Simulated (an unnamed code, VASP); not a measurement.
# Cross-check of Sn between VASP and the unnamed code, part 3 of 3

One calculation is typed for both programs; each brings its own data sets. How far apart do they land? The structure shown is the end of the unnamed-code relaxation below.

VASP 6.6.1 and the unnamed code.

So far: Starting point; the unnamed code: relaxation, r2SCAN; VASP: single point, r2SCAN.

## 3. VASP: single point, r2SCAN (continued)

Level of this step: r2SCAN; plane waves and PAW (Sn_d) (VASP).

Numbers of over 12 decimals in the logs are rounded to 6 here.

From OUTCAR (step 3):

```text
ion  position               nearest neighbor table
   1  0.500  0.500  0.500-   2 2.88   2 2.89   2 2.89   2 2.89
   2  0.750  0.750  0.750-   1 2.88   1 2.89   1 2.89   1 2.89

  LATTYP: Found a body centered tetragonal cell.
 ALAT       =     4.8299511851
 C/A-ratio  =     1.3084022027

 Subroutine GETGRP returns: Found  4 space group operations
 (whereof  2 operations were pure point group operations)

The static configuration has the point symmetry C_1h.
 The point group associated with its full space group is C_2h.

   k-points           NKPTS =   1728   k-points in BZ     NKDIM =   1728   number of bands    NBANDS=     20

   dimension x,y,z NGX =    36 NGY =   36 NGZ =   40
   dimension x,y,z NGXF=    72 NGYF=   72 NGZF=   80

   ENCUT  =  550.0 eV  40.42 Ry    6.36 a.u.   8.90  8.90  9.24*2*pi/ulx,y,z

   NELECT =      28.0000    total number of electrons

 k-points in reciprocal lattice and weights: Points of the shifted mesh
   0.04166667  0.04166667  0.04166667       0.001
   0.04166667  0.04166667  0.12500000       0.001
   0.04166667  0.04166667  0.20833333       0.001
   0.04166667  0.04166667  0.29166667       0.001
   0.04166667  0.04166667  0.37500000       0.001
   0.04166667  0.04166667  0.45833333       0.001
   0.04166667  0.04166667  0.54166667       0.001
   0.04166667  0.04166667  0.62500000       0.001
   0.04166667  0.04166667  0.70833333       0.001
[...]
0.95833333  0.95833333  0.87500000       0.001
   0.95833333  0.95833333  0.95833333       0.001

 average (electrostatic) potential at core
       1-107.7246       2-107.7246

 E-fermi :   4.8382

 k-point     1 :       0.0417    0.0417    0.0417
  band No.  band energies     occupation
    ...
     10     -17.1182      2.00000
     11      -5.7985      2.00000
     12       3.5790      2.00000
     13       4.6080      2.00000
     14       4.7627      2.00000
     15       5.1527      0.00000
     16       6.8421      0.00000
     17       7.1998      0.00000
     18       7.2216      0.00000
     19      10.2252      0.00000
    ...

 k-point     2 :       0.0417    0.0417    0.1250
  band No.  band energies     occupation
    ...
     10     -17.1139      2.00000
     11      -5.7140      2.00000
     12       2.7342      2.00000
     13       4.5244      2.00000
     14       4.6729      2.00000
     15       5.3324      0.00000
     16       7.2919      0.00000
     17       7.2987      0.00000
     18       7.4660      0.00000
     19      10.6313      0.00000
    ...

 k-point     3 :       0.0417    0.0417    0.2083
  band No.  band energies     occupation
    ...
     10     -17.1043      2.00000
     11      -5.5016      2.00000
     12       1.5998      2.00000
     13       4.2434      2.00000
     14       4.2833      2.00000
     15       5.4032      0.00000
     16       7.5934      0.00000
     17       7.7677      0.00000
     18       8.3147      0.00000
     19      11.2524      0.00000
    ...

  Total       -1.1184832     -1.1184832     -0.0383616     -0.0215601     -0.0228299     -0.0228299
  in kB      -24.3108732    -24.3108732     -0.8338124     -0.4686208     -0.4962205     -0.4962201
  external PRESSURE =     -16.4851863 kB  Pullay stress =       0.0000000 kB

  energy-cutoff  :      550.00
  volume of cell :       73.71
      direct lattice vectors                 reciprocal lattice vectors
     0.000000000  3.415291236  3.159759385    -0.146400399  0.146400399  0.158239897
     3.415291236  0.000000000  3.159759385     0.146400399 -0.146400399  0.158239897
     3.415291236  3.415291236  0.000000000     0.146400399  0.146400399 -0.158239897

 POSITION                                       TOTAL-FORCE (eV/Angst)
 -----------------------------------------------------------------------------------
      3.41446      3.41446      3.15929         0.000311      0.000311      0.000088
      5.12377      5.12377      4.74011        -0.000311     -0.000311     -0.000088
 -----------------------------------------------------------------------------------
    total drift:                                0.000000      0.000000      0.000000

  FREE ENERGIE OF THE ION-ELECTRON SYSTEM (eV)
  ---------------------------------------------------
  free  energy   TOTEN  =       -49.4527633442 eV

  energy  without entropy=      -49.4527603873  energy(sigma->0) =      -49.45276187

 total charge
# of ion       s       p       d       tot
------------------------------------------
    1        1.137   1.196   9.956  12.289
    2        1.137   1.196   9.956  12.289
--------------------------------------------------
tot          2.274   2.392  19.912  24.578

[... 3 further parts left out ...]
```

The run ends at a pressure of -1.65 GPa, with forces up to 4.5e-4 eV/Å.

## 4. Side by side

Known differences besides the potentials themselves: VASP keeps PBE cores, the unnamed code makes them for the functional; the cutoff is 500 eV in the unnamed code and 550 eV in VASP; the unnamed code's pressure holds a Pulay correction, VASP's none. Total energies have different zeros and are not compared.

The two programs side by side:

| quantity | unnamed code | VASP | difference |
| --- | --- | --- | --- |
| pressure (GPa) | -1.57 | -1.65 | +0.08 |

## 5. Outcome

```yaml
difference_in_pressure_single_point_r2scan: 0.079 GPa
```

The difference in pressure is 0.079 GPa (single point, r2SCAN), within the 1 GPa picked in this series as the mark of a large difference. Such differences can come from data sets, numerical settings and the points named under the comparisons, not from the functional's error against experiment.

Measured cost of the runs behind these results (r2SCAN, Sn, 2 atoms, k-mesh 12×12×12), on shared hosts:

| program | run | cutoff | hardware | wall time |
| --- | --- | --- | --- | --- |
| VASP | SCF | 550 eV | 2 MPI ranks of Intel Xeon Platinum 8259CL at 2.50GHz (Skylake/Cascade Lake) | not given |
| unnamed code | cell relaxation | 500 eV | 4 threads of Arm Neoverse N1 | 3.2 min |

[Lines on the potential files, build, host, timing and source positions are cut from VASP's logs without a mark.]

[Logs are printed without paths, hosts, clocks, repeated set-up lines and the standing remarks that a program may print on its own settings, such as how far it seeks lower states.]

[Hosts, paths, dates, database ids (printed as entryN), source tags and the programs' standing remarks are cut or masked in the printed files.]

[VASP runs that did not converge can be left out without a line of their own.]
